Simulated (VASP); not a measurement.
# TaRu (P4/mmm) in VASP: notebook

The runs below take TaRu through single point, with PBEsol.

All numbers are computed with VASP 6.6.1; they aren't measurements. Logs are shortened: lines on timing, memory, paths and dates and some standing lists are left out, and cuts for length are marked.

## (1) The cell of the first run

The structure is tetragonal, space group P4/mmm (No. 123). The conventional cell has a = 2.830 Å, b = 2.830 Å, c = 3.170 Å, α = 90.00°, β = 90.00°, γ = 90.00°. Within 3.4 Å of Ta (site symmetry 4/mmm) lie 8 Ru at 2.55 Å and 6 Ta at 2.83 to 3.17 Å. Within 3.4 Å of Ru (site symmetry 4/mmm) lie 8 Ta at 2.55 Å and 6 Ru at 2.83 to 3.17 Å.

## (2) Single point, PBEsol, collinear spin, ferromagnetic start (12.69 Å³/atom)

File INCAR:

```
ALGO = Normal ; EDIFF = 1E-6
ENCUT = 520 ; GGA = PS
ISIF = 2 ; ISMEAR = 0
ISPIN = 2 ; LASPH = True
LCHARG = False ; LMAXMIX = 4
LORBIT = 11 ; LREAL = False
LWAVE = False ; MAGMOM = 0 1.35
NBANDS = 24 ; NELM = 150
NUPDOWN = 1.35 ; PREC = Accurate
SIGMA = 0.15
```

File KPOINTS:

```
k-points
0
Gamma
  16 16 14
```

File POSCAR:

```
TaRu
1.0
    2.8299186167      0.0000000000      0.0000000000
    0.0000000000      2.8299186167      0.0000000000
    0.0000000000      0.0000000000      3.1704054690
Ta Ru
1 1
Direct
    0.5000000000      0.5000000000      0.5000000000
    0.0000000000      0.0000000000      0.0000000000
```

Potentials or basis: VASP PAW PBE potentials, release 64 (Ta_pv, Ru_pv).

Started as:

```sh
> cat potpaw_PBE.64/Ta_pv/POTCAR potpaw_PBE.64/Ru_pv/POTCAR > POTCAR
> mpirun -np 1 vasp_std > vasp.out
```

OUTCAR:

```text
EDIFF = 1E-6
   ENCUT = 520
   GGA = PS
   ISIF = 2
   ISMEAR = 0
   ISPIN = 2
   LASPH = True
   LORBIT = 11
   LREAL = False
   NELM = 150
   NUPDOWN = 1.35
   PREC = Accurate

 ion  position               nearest neighbor table
   1  0.500  0.500  0.500-   2 2.55   2 2.55   2 2.55   2 2.55   2 2.55   2 2.55   2 2.55   2 2.55

   2  0.000  0.000  0.000-   1 2.55   1 2.55   1 2.55   1 2.55   1 2.55   1 2.55   1 2.55   1 2.55

  LATTYP: Found a simple tetragonal cell.
 ALAT       =     2.8299186167
 C/A-ratio  =     1.1203168354

  Lattice vectors:

 A1 = (   2.8299186167,   0.0000000000,   0.0000000000)
 A2 = (   0.0000000000,   2.8299186167,   0.0000000000)
 A3 = (   0.0000000000,   0.0000000000,   3.1704054690)

Analysis of symmetry for initial positions (statically):
=====================================================================
 Subroutine PRICEL returns:
 Original cell was already a primitive cell.

 Routine SETGRP: Setting up the symmetry group for a
 simple tetragonal supercell.

 Subroutine GETGRP returns: Found 16 space group operations
 (whereof 16 operations were pure point group operations)
 out of a pool of 16 trial point group operations.

The static configuration has the point symmetry D_4h.

Analysis of symmetry for dynamics (positions and initial velocities):
=====================================================================
 Subroutine PRICEL returns:
 Original cell was already a primitive cell.

 Routine SETGRP: Setting up the symmetry group for a
 simple tetragonal supercell.

 Subroutine GETGRP returns: Found 16 space group operations
 (whereof 16 operations were pure point group operations)
 out of a pool of 16 trial point group operations.

The dynamic configuration has the point symmetry D_4h.

Analysis of structural, dynamic, and magnetic symmetry:
=====================================================================
 Subroutine PRICEL returns:
 Original cell was already a primitive cell.

 Routine SETGRP: Setting up the symmetry group for a
 simple tetragonal supercell.

 Subroutine GETGRP returns: Found 16 space group operations
 (whereof 16 operations were pure point group operations)
 out of a pool of 16 trial point group operations.

The overall configuration has the point symmetry D_4h.

 Subroutine INISYM returns: Found 16 space group operations
 (whereof 16 operations are pure point group operations),
 and found     1 'primitive' translations

----------------------------------------------------------------------------------------

                                     Primitive cell

  volume of cell :      25.3900

  direct lattice vectors                    reciprocal lattice vectors
     2.829918617  0.000000000  0.000000000     0.353367052  0.000000000  0.000000000
     0.000000000  2.829918617  0.000000000     0.000000000  0.353367052  0.000000000
     0.000000000  0.000000000  3.170405469     0.000000000  0.000000000  0.315417069

  length of vectors
     2.829918617  2.829918617  3.170405469     0.353367052  0.353367052  0.315417069

  position of ions in fractional coordinates (direct lattice)
     0.500000000  0.500000000  0.500000000
     0.000000000  0.000000000  0.000000000

  ion indices of the primitive-cell ions
   primitive index   ion index
                 1           1
                 2           2

----------------------------------------------------------------------------------------

 KPOINTS: k-points

Automatic generation of k-mesh.
 Grid dimensions read from file:
 generate k-points for:   16   16   14

 Generating k-lattice:

  Cartesian coordinates                     Fractional coordinates (reciprocal lattice)
     0.022085441  0.000000000  0.000000000     0.062500000  0.000000000  0.000000000
     0.000000000  0.022085441  0.000000000     0.000000000  0.062500000  0.000000000
     0.000000000  0.000000000  0.022529791     0.000000000  0.000000000  0.071428571

  Length of vectors
     0.022085441  0.022085441  0.022529791

  Shift w.r.t. Gamma in fractional coordinates (k-lattice)
     0.000000000  0.000000000  0.000000000

 Subroutine IBZKPT returns following result:
 ===========================================

 Found    360 irreducible k-points:

 Following reciprocal coordinates:
            Coordinates               Weight
  0.000000  0.000000  0.000000      1.000000
  0.062500  0.000000  0.000000      4.000000
  0.125000  0.000000  0.000000      4.000000
  0.187500  0.000000  0.000000      4.000000
  0.250000  0.000000  0.000000      4.000000
  0.312500  0.000000  0.000000      4.000000
[... 16 lines left out ...]
  0.437500  0.125000  0.000000      8.000000
  0.500000  0.125000  0.000000      4.000000
 [... further k-points ...]
   k-points           NKPTS =    360   k-points in BZ     NKDIM =    360   number of bands    NBANDS=     24
   number of dos      NEDOS =    301   number of ions     NIONS =      2
   total plane-waves  NPLWV =  13824
   dimension x,y,z NGX =    24 NGY =   24 NGZ =   24
   dimension x,y,z NGXF=    48 NGYF=   48 NGZF=   48
   ions per type =               1   1
   NGX,Y,Z   is equivalent  to a cutoff of  14.10, 14.10, 12.58 a.u.
   NGXF,Y,Z  is equivalent  to a cutoff of  28.20, 28.20, 25.17 a.u.
 SYSTEM =  unknown system
   PREC   = accura    normal or accurate (medium, high low for compatibility)
   ISTART =      0    job   : 0-new  1-cont  2-samecut
   ICHARG =      2    charge: 1-file 2-atom 10-const
   ISPIN  =      2    spin polarized calculation?
   LNONCOLLINEAR =      F non collinear calculations
   LSORBIT =      F    spin-orbit coupling
   LASPH  =      T    aspherical Exc in radial PAW
   ENCUT  =  520.0 eV  38.22 Ry    6.18 a.u.   5.26  5.26  5.89*2*pi/ulx,y,z
   NELM   =    150;   NELMIN=  2; NELMDL= -5     # of ELM steps
   EDIFF  = 0.1E-05   stopping-criterion for ELM
   LREAL  =      F    real-space projection
   EDIFFG = 0.1E-04   stopping-criterion for IOM
   NSW    =      0    number of steps for IOM
   IBRION =     -1    ionic relax: 0-MD 1-quasi-New 2-CG
   NFREE  =      0    steps in history (QN), initial steepest desc. (CG)
   ISIF   =      2    stress and relaxation
   ISYM   =      2    0-nonsym 1-usesym 2-fastsym
   POTIM  = 0.5000    time-step for ionic-motion
   TEBEG  =    0.0;   TEEND  =   0.0 temperature during run
   PSTRESS=    0.0 pullay stress
   NELECT =      25.0000    total number of electrons
   NUPDOWN=       1.3500    fix difference up-down
   EMIN   =  10.00;   EMAX   =-10.00  energy-range for DOS
   EFERMI =   0.00;   METHOD = LEGACY
   ISMEAR =     0;   SIGMA  =   0.15  broadening in eV -4-tet -1-fermi 0-gaus
   EFERMI_NEDOS =   21; number of points for ismear=-14 and -15
   IALGO  =     38    algorithm
   IMIX   =      4    mixing-type and parameters
     AMIX     =   0.40;   BMIX     =  1.00
     AMIX_MAG =   1.60;   BMIX_MAG =  1.00
  volume/ion in A,a.u.               =      12.69        85.67
  Fermi-wavevector in a.u.,A,eV,Ry     =   1.628673  3.077746 36.090490  2.652576
  Thomas-Fermi vector in A             =   2.721265
   LORBIT       =     11    0 simple, 1 ext, 2 COOP (PROOUT), +10 PAW based schemes
   GGA     = PS    functional components
   LHFCALC =     F    Hartree Fock is set to
   AEXX    =    0.0000 exact exchange contribution
   IVDW    =     0    specifies the selected vdW correction
   LEPSILON=     F    determine dielectric tensor
   LRPA    =     F    only Hartree local field effects (RPA)
 spin polarized calculation
 Gauss-broadening in eV      SIGMA  =   0.15
  energy-cutoff  :      520.00
  volume of cell :       25.39
 maximum number of plane-waves:       704
 NGX is ok and might be reduce to    24
   NGX = 11   NGY = 11   NGZ = 11

 number of electron      24.9999995 magnetization       1.3499999

 Free energy of the ion-electron system (eV)
  ---------------------------------------------------
  ext. energy  EPLUGINS =         0.00000000
  ---------------------------------------------------
  free energy    TOTEN  =       -21.59455290 eV

  energy without entropy =      -21.58068694  energy(sigma->0) =      -21.58761992

 E-fermi :  11.0688     XC(G=0): -14.6561

 val. band max:       12.8187872757   @ k =   0.5000   0.3750   0.0714
 cond. band min:      11.0696287871   @ k =   0.5000   0.0625   0.4286
 fundamental gap:     -1.7491584886
 Fermi energy:        12.8242541937

 spin component 1

 k-point     1 :       0.0000    0.0000    0.0000
  band No.  band energies     occupation
      1     -31.3714      1.00000
      2     -31.1362      1.00000
      3     -31.1362      1.00000
      4     -22.2158      1.00000
      5     -21.9185      1.00000
      6     -21.9185      1.00000
[... 16 lines left out ...]
     23      26.6629      0.00000
     24      29.1243      0.00000
[... 598 lines left out ...]
      2     -31.2768      1.00000
      3     -31.1417      1.00000
      4     -22.9416      1.00000
      5     -22.2387      1.00000
      6     -22.0255      1.00000
[... 16 lines left out ...]
     23      30.1374      0.00000
     24      31.9579      0.00000

 [... further k-points ...]

 spin component 2

 k-point     1 :       0.0000    0.0000    0.0000
  band No.  band energies     occupation
      1     -30.9055      1.00000
      2     -30.7215      1.00000
      3     -30.7215      1.00000
      4     -21.9276      1.00000
      5     -21.6014      1.00000
      6     -21.6014      1.00000
[... 16 lines left out ...]
     23      27.1072      0.00000
     24      29.5111      0.00000
[... 598 lines left out ...]
      2     -30.8094      1.00000
      3     -30.7266      1.00000
      4     -22.5995      1.00000
      5     -21.9529      1.00000
      6     -21.7058      1.00000
[... 16 lines left out ...]
     23      30.6377      0.00000
     24      32.3690      0.00000

 [... further k-points ...]

------------------------ aborting loop because EDIFF is reached ----------------------------------------

  FORCE on cell =-STRESS in cart. coord.  units (eV):
  Direction    XX          YY          ZZ          XY          YZ          ZX
  --------------------------------------------------------------------------------------
  -------------------------------------------------------------------------------------
  Total       13.5202487     13.5202487     14.1951277      0.0000000      0.0000000      0.0000000
  in kB      853.1640772    853.1640772    895.7507617      0.0000000      0.0000000      0.0000000
  external PRESSURE =     867.3596387 kB  Pullay stress =       0.0000000 kB

 VOLUME and BASIS-vectors are now :
 -----------------------------------------------------------------------------
  energy-cutoff  :      520.00
  volume of cell :       25.39
      direct lattice vectors                 reciprocal lattice vectors
     2.829918617  0.000000000  0.000000000     0.353367052  0.000000000  0.000000000
     0.000000000  2.829918617  0.000000000     0.000000000  0.353367052  0.000000000
     0.000000000  0.000000000  3.170405469     0.000000000  0.000000000  0.315417069

 POSITION                                       TOTAL-FORCE (eV/Angst)
 -----------------------------------------------------------------------------------
      1.41496      1.41496      1.58520         0.000000      0.000000      0.000000
      0.00000      0.00000      0.00000         0.000000      0.000000      0.000000
 -----------------------------------------------------------------------------------
    total drift:                                0.000000      0.000000     -0.000000

  FREE ENERGIE OF THE ION-ELECTRON SYSTEM (eV)
  ---------------------------------------------------
  free  energy   TOTEN  =       -21.5945529003 eV

  energy  without entropy=      -21.5806869427  energy(sigma->0) =      -21.58761992

 total charge

# of ion       s       p       d       tot
------------------------------------------
    1        0.445   6.299   2.667   9.411
    2        0.487   6.391   6.359  13.238
--------------------------------------------------
tot          0.933  12.690   9.026  22.649

 magnetization (x)

# of ion       s       p       d       tot
------------------------------------------
    1        0.013   0.039   0.484   0.536
    2        0.023   0.067   0.517   0.608
--------------------------------------------------
tot          0.037   0.106   1.002   1.144
```

It took 1.8 min on 1 thread of Intel Xeon Platinum 8559C (Emerald Rapids), shared host; peak memory 0.42 GiB.

Results:

| Quantity | Value |
| --- | --- |
| Free energy | -21.5946 eV |
| Pressure | 86.7 GPa |
| Net moment | 1.35 μB per cell |
| Site moments | Ta +0.54; Ru +0.61 μB |
| Valence electrons inside the program's atomic spheres | Ta 9.41; Ru 13.24 |

Stress tensor (GPa, compression positive):
```
85.32  0.00  0.00
 0.00 85.32  0.00
 0.00  0.00 89.58
```

Caveat: the cell stands under pressure; the PAW data sets were made with another functional, which shifts forces and pressure a little; spin-orbit coupling is left out, which moves the levels of the heavy elements; the total moment is fixed, so each spin has its own Fermi level.

[end of part 1 of 2]
